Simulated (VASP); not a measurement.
# ScZn (Pm-3m) in VASP: notebook

ScZn is run at these levels: PBEsol; tasks: single point.

Everything below comes from runs of VASP 6.6.1. Logs are shortened: lines on timing, memory, paths and dates and some standing lists are left out, and cuts for length are marked.

### 1 The cell of the first run

Symmetry: Pm-3m, No. 221, cubic system. The conventional cell has a = 3.156 Å, b = 3.156 Å, c = 3.156 Å, α = 90.00°, β = 90.00°, γ = 90.00°. Within 3.6 Å of Sc (site symmetry m-3m) lie 8 Zn at 2.73 Å and 6 Sc at 3.16 Å. Within 3.6 Å of Zn (site symmetry m-3m) lie 8 Sc at 2.73 Å and 6 Zn at 3.16 Å.

### 2 Single point, PBEsol

INCAR reads:

```
SYSTEM = ScZn
ALGO = Normal
EDIFF = 1E-6
ENCUT = 520
GGA = PS
ISIF = 2
ISMEAR = -1
LASPH = .TRUE.
LCHARG = .FALSE.
LREAL = .FALSE.
LWAVE = .FALSE.
NBANDS = 18
NELM = 100
PREC = Accurate
SIGMA = 0.1
```

KPOINTS reads:

```
k-points
0
G
  14 14 14
  0 0 0
```

POSCAR reads:

```
ScZn
1.0
    3.1555143254      0.0000000000      0.0000000000
    0.0000000000      3.1555143254      0.0000000000
    0.0000000000      0.0000000000      3.1555143254
Sc Zn
1 1
Direct
    0.0000000000      0.0000000000      0.0000000000
    0.5000000000      0.5000000000      0.5000000000
```

Potentials or basis: VASP PAW PBE potentials, release 64 (Sc_sv, Zn).

Launch:

```console
cat potpaw_PBE.64/Sc_sv/POTCAR potpaw_PBE.64/Zn/POTCAR > POTCAR
mpirun -np 1 vasp_std > vasp.out
```

OUTCAR:

```text
SYSTEM = ScZn
   EDIFF = 1E-6
   ENCUT = 520
   GGA = PS
   ISIF = 2
   ISMEAR = -1
   LASPH = .TRUE.
   LREAL = .FALSE.
   NELM = 100
   PREC = Accurate

 ion  position               nearest neighbor table
   1  0.000  0.000  0.000-   2 2.73   2 2.73   2 2.73   2 2.73   2 2.73   2 2.73   2 2.73   2 2.73

   2  0.500  0.500  0.500-   1 2.73   1 2.73   1 2.73   1 2.73   1 2.73   1 2.73   1 2.73   1 2.73

  LATTYP: Found a simple cubic cell.
 ALAT       =     3.1555143254

  Lattice vectors:

 A1 = (   3.1555143254,   0.0000000000,   0.0000000000)
 A2 = (   0.0000000000,   3.1555143254,   0.0000000000)
 A3 = (   0.0000000000,   0.0000000000,   3.1555143254)

Analysis of symmetry for initial positions (statically):
=====================================================================
 Subroutine PRICEL returns:
 Original cell was already a primitive cell.

 Routine SETGRP: Setting up the symmetry group for a
 simple cubic supercell.

 Subroutine GETGRP returns: Found 48 space group operations
 (whereof 48 operations were pure point group operations)
 out of a pool of 48 trial point group operations.

The static configuration has the point symmetry O_h .

Analysis of symmetry for dynamics (positions and initial velocities):
=====================================================================
 Subroutine PRICEL returns:
 Original cell was already a primitive cell.

 Routine SETGRP: Setting up the symmetry group for a
 simple cubic supercell.

 Subroutine GETGRP returns: Found 48 space group operations
 (whereof 48 operations were pure point group operations)
 out of a pool of 48 trial point group operations.

The dynamic configuration has the point symmetry O_h .

 Subroutine INISYM returns: Found 48 space group operations
 (whereof 48 operations are pure point group operations),
 and found     1 'primitive' translations

----------------------------------------------------------------------------------------

                                     Primitive cell

  volume of cell :      31.4203

  direct lattice vectors                    reciprocal lattice vectors
     3.155514325  0.000000000  0.000000000     0.316905549  0.000000000  0.000000000
     0.000000000  3.155514325  0.000000000     0.000000000  0.316905549  0.000000000
     0.000000000  0.000000000  3.155514325     0.000000000  0.000000000  0.316905549

  length of vectors
     3.155514325  3.155514325  3.155514325     0.316905549  0.316905549  0.316905549

  position of ions in fractional coordinates (direct lattice)
     0.000000000  0.000000000  0.000000000
     0.500000000  0.500000000  0.500000000

  ion indices of the primitive-cell ions
   primitive index   ion index
                 1           1
                 2           2

----------------------------------------------------------------------------------------

 KPOINTS: k-points

Automatic generation of k-mesh.
 Grid dimensions read from file:
 generate k-points for:   14   14   14

 Generating k-lattice:

  Cartesian coordinates                     Fractional coordinates (reciprocal lattice)
     0.022636111  0.000000000  0.000000000     0.071428571  0.000000000  0.000000000
     0.000000000  0.022636111  0.000000000     0.000000000  0.071428571  0.000000000
     0.000000000  0.000000000  0.022636111     0.000000000  0.000000000  0.071428571

  Length of vectors
     0.022636111  0.022636111  0.022636111

  Shift w.r.t. Gamma in fractional coordinates (k-lattice)
     0.000000000  0.000000000  0.000000000

 Subroutine IBZKPT returns following result:
 ===========================================

 Found    120 irreducible k-points:

 Following reciprocal coordinates:
            Coordinates               Weight
  0.000000  0.000000  0.000000      1.000000
  0.071429  0.000000  0.000000      6.000000
  0.142857  0.000000  0.000000      6.000000
  0.214286  0.000000  0.000000      6.000000
  0.285714  0.000000  0.000000      6.000000
  0.357143  0.000000  0.000000      6.000000
[... 16 lines left out ...]
  0.285714  0.214286  0.000000     24.000000
  0.357143  0.214286  0.000000     24.000000
 [... further k-points ...]
   k-points           NKPTS =    120   k-points in BZ     NKDIM =    120   number of bands    NBANDS=     18
   number of dos      NEDOS =    301   number of ions     NIONS =      2
   total plane-waves  NPLWV =  13824
   dimension x,y,z NGX =    24 NGY =   24 NGZ =   24
   dimension x,y,z NGXF=    48 NGYF=   48 NGZF=   48
   ions per type =               1   1
   NGX,Y,Z   is equivalent  to a cutoff of  12.64, 12.64, 12.64 a.u.
   NGXF,Y,Z  is equivalent  to a cutoff of  25.29, 25.29, 25.29 a.u.
 SYSTEM =  ScZn
   PREC   = accura    normal or accurate (medium, high low for compatibility)
   ISTART =      0    job   : 0-new  1-cont  2-samecut
   ICHARG =      2    charge: 1-file 2-atom 10-const
   ISPIN  =      1    spin polarized calculation?
   LNONCOLLINEAR =      F non collinear calculations
   LSORBIT =      F    spin-orbit coupling
   LASPH  =      T    aspherical Exc in radial PAW
   ENCUT  =  520.0 eV  38.22 Ry    6.18 a.u.   5.87  5.87  5.87*2*pi/ulx,y,z
   NELM   =    100;   NELMIN=  2; NELMDL= -5     # of ELM steps
   EDIFF  = 0.1E-05   stopping-criterion for ELM
   LREAL  =      F    real-space projection
   EDIFFG = 0.1E-04   stopping-criterion for IOM
   NSW    =      0    number of steps for IOM
   IBRION =     -1    ionic relax: 0-MD 1-quasi-New 2-CG
   NFREE  =      0    steps in history (QN), initial steepest desc. (CG)
   ISIF   =      2    stress and relaxation
   ISYM   =      2    0-nonsym 1-usesym 2-fastsym
   POTIM  = 0.5000    time-step for ionic-motion
   TEBEG  =    0.0;   TEEND  =   0.0 temperature during run
   PSTRESS=    0.0 pullay stress
   NELECT =      23.0000    total number of electrons
   NUPDOWN=      -1.0000    fix difference up-down
   EMIN   =  10.00;   EMAX   =-10.00  energy-range for DOS
   EFERMI =   0.00;   METHOD = LEGACY
   ISMEAR =    -1;   SIGMA  =   0.10  broadening in eV -4-tet -1-fermi 0-gaus
   EFERMI_NEDOS =   21; number of points for ismear=-14 and -15
   IALGO  =     38    algorithm
   IMIX   =      4    mixing-type and parameters
     AMIX     =   0.40;   BMIX     =  1.00
     AMIX_MAG =   1.60;   BMIX_MAG =  1.00
  volume/ion in A,a.u.               =      15.71       106.02
[... 19 lines left out ...]
  ---------------------------------------------------
  ext. energy  EPLUGINS =         0.00000000
  ---------------------------------------------------
  free energy    TOTEN  =        -8.79329825 eV

  energy without entropy =       -8.73372421  energy(sigma->0) =       -8.76351123

 E-fermi :   4.6781     XC(G=0): -11.8053

 val. band max:        4.6726105900   @ k =   0.1429   0.1429   0.0000
 cond. band min:       4.6908470263   @ k =   0.1429   0.1429   0.0714
 fundamental gap:      0.0182364363
 Fermi energy:         4.6780730796

 k-point     1 :       0.0000    0.0000    0.0000
  band No.  band energies     occupation
      1     -44.2291      2.00000
      2     -22.8462      2.00000
      3     -22.8462      2.00000
      4     -22.8462      2.00000
      5      -3.6715      2.00000
      6      -2.8950      2.00000
[... 10 lines left out ...]
     17      10.9876      0.00000
     18      10.9876      0.00000

 k-point     2 :       0.0714    0.0000    0.0000
  band No.  band energies     occupation
      1     -44.2274      2.00000
      2     -22.8639      2.00000
      3     -22.8447      2.00000
      4     -22.8447      2.00000
      5      -3.5815      2.00000
      6      -2.8878      2.00000
[... 10 lines left out ...]
     17      11.2767      0.00000
     18      11.2767      0.00000

 k-point     3 :       0.1429    0.0000    0.0000
  band No.  band energies     occupation
      1     -44.2226      2.00000
      2     -22.9133      2.00000
      3     -22.8407      2.00000
      4     -22.8407      2.00000
      5      -3.3209      2.00000
      6      -2.8674      2.00000
[... 10 lines left out ...]
     17      11.9704      0.00000
     18      11.9704      0.00000

 k-point     4 :       0.2143    0.0000    0.0000
  band No.  band energies     occupation
      1     -44.2157      2.00000
      2     -22.9839      2.00000
      3     -22.8349      2.00000
      4     -22.8349      2.00000
      5      -2.9632      2.00000
      6      -2.8378      2.00000
[... 10 lines left out ...]
     17      12.8644      0.00000
     18      12.8644      0.00000

 k-point     5 :       0.2857    0.0000    0.0000
  band No.  band energies     occupation
      1     -44.2079      2.00000
      2     -23.0613      2.00000
      3     -22.8285      2.00000
      4     -22.8285      2.00000
      5      -2.8048      2.00000
      6      -2.7797      2.00000
[... 10 lines left out ...]
     17      13.8734      0.00000
     18      13.8734      0.00000

 k-point     6 :       0.3571    0.0000    0.0000
  band No.  band energies     occupation
      1     -44.2010      2.00000
      2     -23.1301      2.00000
      3     -22.8227      2.00000
      4     -22.8227      2.00000
      5      -2.7749      2.00000
      6      -2.7005      2.00000
[... 10 lines left out ...]
     17      14.9613      0.00000
     18      14.9613      0.00000

 k-point     7 :       0.4286    0.0000    0.0000
  band No.  band energies     occupation
      1     -44.1961      2.00000
      2     -23.1773      2.00000
      3     -22.8186      2.00000
      4     -22.8186      2.00000
      5      -2.7540      2.00000
      6      -2.6545      2.00000
[... 10 lines left out ...]
     17      15.3602      0.00000
     18      16.0867      0.00000

 k-point     8 :       0.5000    0.0000    0.0000
  band No.  band energies     occupation
      1     -44.1944      2.00000
      2     -23.1941      2.00000
      3     -22.8172      2.00000
      4     -22.8172      2.00000
      5      -2.7466      2.00000
      6      -2.6388      2.00000
[... 10 lines left out ...]
     17      15.2502      0.00000
     18      16.8820      0.00000
[... 229 lines left out ...]
     17      13.0168      0.00000
     18      15.2205      0.00000

 k-point    20 :       0.4286    0.1429    0.0000
  band No.  band energies     occupation
      1     -44.1900      2.00000
      2     -23.1666      2.00000
      3     -22.8800      2.00000
      4     -22.8125      2.00000
      5      -2.7429      2.00000
      6      -2.6117      2.00000
[... 10 lines left out ...]
     17      13.6481      0.00000
     18      15.8951      0.00000

 k-point    21 :       0.5000    0.1429    0.0000
  band No.  band energies     occupation
      1     -44.1883      2.00000
      2     -23.1831      2.00000
      3     -22.8783      2.00000
      4     -22.8111      2.00000
      5      -2.7364      2.00000
      6      -2.6076      2.00000
[... 10 lines left out ...]
     17      13.9371      0.00000
     18      15.8958      0.00000

 k-point    22 :       0.2143    0.2143    0.0000
  band No.  band energies     occupation
      1     -44.2025      2.00000
      2     -22.9758      2.00000
      3     -22.9601      2.00000
      4     -22.8232      2.00000
      5      -2.8111      2.00000
      6      -2.6425      2.00000
[... 10 lines left out ...]
     17      11.2025      0.00000
     18      14.0316      0.00000

 k-point    23 :       0.2857    0.2143    0.0000
  band No.  band energies     occupation
      1     -44.1950      2.00000
      2     -23.0435      2.00000
      3     -22.9581      2.00000
      4     -22.8164      2.00000
      5      -2.7862      2.00000
      6      -2.6556      2.00000
[... 10 lines left out ...]
     17      11.5596      0.00000
     18      14.7173      0.00000

 k-point    24 :       0.3571    0.2143    0.0000
  band No.  band energies     occupation
      1     -44.1882      2.00000
      2     -23.1097      2.00000
      3     -22.9503      2.00000
      4     -22.8103      2.00000
      5      -2.7662      2.00000
      6      -2.6722      2.00000
[... 10 lines left out ...]
     17      12.1348      0.00000
     18      15.5415      0.00000

 [... further k-points ...]

------------------------ aborting loop because EDIFF is reached ----------------------------------------

  FORCE on cell =-STRESS in cart. coord.  units (eV):
  Direction    XX          YY          ZZ          XY          YZ          ZX
  --------------------------------------------------------------------------------------
  -------------------------------------------------------------------------------------
  Total        3.0031476      3.0031476      3.0031476     -0.0000000      0.0000000      0.0000000
  in kB      153.1358219    153.1358219    153.1358219     -0.0000000      0.0000000      0.0000000
  external PRESSURE =     153.1358219 kB  Pullay stress =       0.0000000 kB

 VOLUME and BASIS-vectors are now :
 -----------------------------------------------------------------------------
  energy-cutoff  :      520.00
  volume of cell :       31.42
      direct lattice vectors                 reciprocal lattice vectors
     3.155514325  0.000000000  0.000000000     0.316905549  0.000000000  0.000000000
     0.000000000  3.155514325  0.000000000     0.000000000  0.316905549  0.000000000
     0.000000000  0.000000000  3.155514325     0.000000000  0.000000000  0.316905549

 POSITION                                       TOTAL-FORCE (eV/Angst)
 -----------------------------------------------------------------------------------
      0.00000      0.00000      0.00000         0.000000      0.000000      0.000000
      1.57776      1.57776      1.57776         0.000000      0.000000      0.000000
 -----------------------------------------------------------------------------------
    total drift:                                0.000000      0.000000     -0.000000

  FREE ENERGIE OF THE ION-ELECTRON SYSTEM (eV)
  ---------------------------------------------------
  free  energy   TOTEN  =        -8.7932982549 eV

  energy  without entropy=       -8.7337242149  energy(sigma->0) =       -8.76351123
```

Wall time 30 s (1 thread of Intel Xeon Platinum 8259CL at 2.50GHz (Skylake/Cascade Lake), shared host); peak memory 0.19 GiB.

What came out:

- Free energy: -8.7933 eV
- Pressure: 15.3 GPa
- Band gap on the k mesh: zero (an odd number of electrons rules out a gap without spin polarisation)

Caveat: the cell stands under pressure; the PAW data sets were made with another functional, which shifts forces and pressure a little.

### 3 Single point, PBEsol

This run uses another cell than the first one, of 16.32 Å³/atom.

INCAR reads:

```
SYSTEM = ScZn
PREC = Accurate
ENCUT = 520
EDIFF = 1E-6
ISMEAR = -1
SIGMA = 0.1
LREAL = .False.
LASPH = .True.
NELM = 60
ALGO = Normal
ISIF = 2
LWAVE = .False.
LCHARG = .False.
GGA = PS
NBANDS = 18
```

KPOINTS reads:

```
regular mesh
0
Gamma
  14 14 14
  0 0 0
```

POSCAR reads:

```
ScZn
1.0
    3.1957462102      0.0000000000      0.0000000000
    0.0000000000      3.1957462102      0.0000000000
    0.0000000000      0.0000000000      3.1957462102
Sc Zn
1 1
Direct
    0.0000000000      0.0000000000      0.0000000000
    0.5000000000      0.5000000000      0.5000000000
```

Potentials or basis: VASP PAW PBE potentials, release 64 (Sc_sv, Zn).

Launch:

```console
cat potpaw_PBE.64/Sc_sv/POTCAR potpaw_PBE.64/Zn/POTCAR > POTCAR
mpirun -np 1 vasp_std > vasp.out
```

It took 43 s on 1 thread of Intel Xeon Platinum 8259CL at 2.50GHz (Skylake/Cascade Lake), shared host; peak memory 0.19 GiB.

It converged, with:

- Free energy: -8.8904 eV
- Pressure: 10.2 GPa
- Band gap on the k mesh: zero (an odd number of electrons rules out a gap without spin polarisation)

Levels at points of the mesh, in eV from the Fermi level:
| k point | band 8 | band 9 | band 10 | band 11 | band 12 | band 13 | band 14 | band 15 | band 16 | band 17 |
| --- | --- | --- | --- | --- | --- | --- | --- | --- | --- | --- |
| (0.00, 0.00, 0.00) | -7.05 | -7.05 | -7.05 | 0.08 | 0.08 | 3.47 | 3.47 | 3.47 | 6.10 | 6.10 |
| (0.50, 0.00, 0.00) | -7.13 | -7.01 | -4.47 | -3.91 | 0.35 | 1.37 | 1.37 | 3.48 | 4.65 | 10.38 |
| (0.50, 0.50, 0.00) | -7.21 | -6.82 | -3.78 | -0.53 | -0.53 | 0.39 | 2.50 | 2.50 | 4.33 | 6.42 |
| (0.50, 0.50, 0.50) | -6.81 | -6.81 | -2.02 | -2.02 | -2.02 | 1.36 | 4.41 | 4.41 | 5.83 | 5.83 |

Caveat: the cell stands under pressure; the PAW data sets were made with another functional, which shifts forces and pressure a little.

### 4 Single point, PBEsol

This run uses another cell than the first one, of 16.74 Å³/atom.

INCAR reads:

```
  ALGO = Normal
  EDIFF = 1E-6
  ENCUT = 520
  GGA = PS
  ISIF = 2
  ISMEAR = -1
  LASPH = T
  LCHARG = T
  LELF = T
  LREAL = F
  LVHAR = T
  LWAVE = F
  NBANDS = 18
  NELM = 100
  PREC = Accurate
  SIGMA = 0.1
```

KPOINTS reads:

```
k-points
0
Gamma
  14 14 14
```

POSCAR reads:

```
ScZn
1.0
    3.2232830275      0.0000000000      0.0000000000
    0.0000000000      3.2232830275      0.0000000000
    0.0000000000      0.0000000000      3.2232830275
Sc Zn
1 1
Direct
    0.0000000000      0.0000000000      0.0000000000
    0.5000000000      0.5000000000      0.5000000000
```

Launch:

```console
cat potpaw_PBE.64/Sc_sv/POTCAR potpaw_PBE.64/Zn/POTCAR > POTCAR
mpirun -np 1 vasp_std > vasp.out
```

Wall time 39 s (1 thread of Intel Xeon Platinum 8259CL at 2.50GHz (Skylake/Cascade Lake), shared host); peak memory 0.19 GiB.

The run converged. Its results:

| Quantity | Value |
| --- | --- |
| Free energy | -8.9370 eV |
| Pressure | 7.2 GPa |
| Band gap on the k mesh | zero (an odd number of electrons rules out a gap without spin polarisation) |

Levels at points of the mesh, in eV from the Fermi level:
| k point | band 10 | band 11 | band 12 | band 13 | band 14 | band 15 |
| --- | --- | --- | --- | --- | --- | --- |
| (0.00, 0.00, 0.00) | -7.01 | 0.09 | 0.09 | 3.37 | 3.37 | 3.37 |
| (0.50, 0.00, 0.00) | -4.47 | -3.85 | 0.36 | 1.35 | 1.35 | 3.39 |
| (0.50, 0.50, 0.00) | -3.73 | -0.55 | -0.55 | 0.36 | 2.43 | 2.43 |
| (0.50, 0.50, 0.50) | -1.95 | -1.95 | -1.95 | 1.24 | 4.28 | 4.28 |

Caveat: the cell stands under pressure; the PAW data sets were made with another functional, which shifts forces and pressure a little.

### 5 Single point, PBEsol

This run uses another cell than the first one, of 17.22 Å³/atom.

INCAR reads:

```
  PREC = Accurate
  ENCUT = 520
  EDIFF = 1E-6
  ISMEAR = -1
  SIGMA = 0.1
  LREAL = F
  LASPH = T
  NELM = 100
  ALGO = Normal
  ISIF = 2
  LWAVE = F
  LCHARG = T
  GGA = PS
  LELF = T
  LVHAR = T
  NBANDS = 18
```

KPOINTS reads:

```
regular mesh
0
Gamma
  14 14 14
```

POSCAR reads:

```
ScZn
1.0
    3.2533945615      0.0000000000      0.0000000000
    0.0000000000      3.2533945615      0.0000000000
    0.0000000000      0.0000000000      3.2533945615
Sc Zn
1 1
Direct
    0.0000000000      0.0000000000      0.0000000000
    0.5000000000      0.5000000000      0.5000000000
```

Launch:

```console
cat potpaw_PBE.64/Sc_sv/POTCAR potpaw_PBE.64/Zn/POTCAR > POTCAR
mpirun -np 1 vasp_std > vasp.out
```

Run time: 40 s. Hardware: 1 thread of Intel Xeon Platinum 8259CL at 2.50GHz (Skylake/Cascade Lake), shared host; peak memory 0.19 GiB.

Results (log left out):

* Free energy: -8.9711 eV
* Pressure: 4.2 GPa
* Band gap on the k mesh: zero (an odd number of electrons rules out a gap without spin polarisation)

Levels at points of the mesh, in eV from the Fermi level:
```tsv
k point	band 9	band 10	band 11	band 12	band 13	band 14	band 15	band 16
(0.00, 0.00, 0.00)	-6.96	-6.96	0.09	0.09	3.26	3.26	3.26	5.82
(0.50, 0.00, 0.00)	-6.93	-4.46	-3.79	0.37	1.32	1.32	3.28	4.36
(0.50, 0.50, 0.00)	-6.76	-3.69	-0.56	-0.56	0.33	2.36	2.36	4.06
(0.50, 0.50, 0.50)	-6.75	-1.87	-1.87	-1.87	1.12	4.14	4.14	5.49
```

Caveat: the cell stands under pressure; the PAW data sets were made with another functional, which shifts forces and pressure a little.

### 6 The runs side by side

| cell | gap on the mesh (eV) | pressure (GPa) |
| --- | --- | --- |
| a = 3.156 Å, 2 atoms | none | 15.3 |
| a = 3.196 Å, 2 atoms | none | 10.2 |
| a = 3.223 Å, 2 atoms | none | 7.2 |
| a = 3.253 Å, 2 atoms | none | 4.2 |

Alike in all rows: task single point; level PBEsol; potentials or basis VASP PAW PBE potentials, release 64 (Sc_sv, Zn); no spin polarisation; k mesh 14 × 14 × 14; cutoff (eV) 520; smearing fermi-dirac 0.1 eV.

Caveats: the cell stands under pressure; the PAW data sets were made with another functional, which shifts forces and pressure a little.

Total energies depend on the potentials used, so only differences within one code and one set of settings carry meaning.
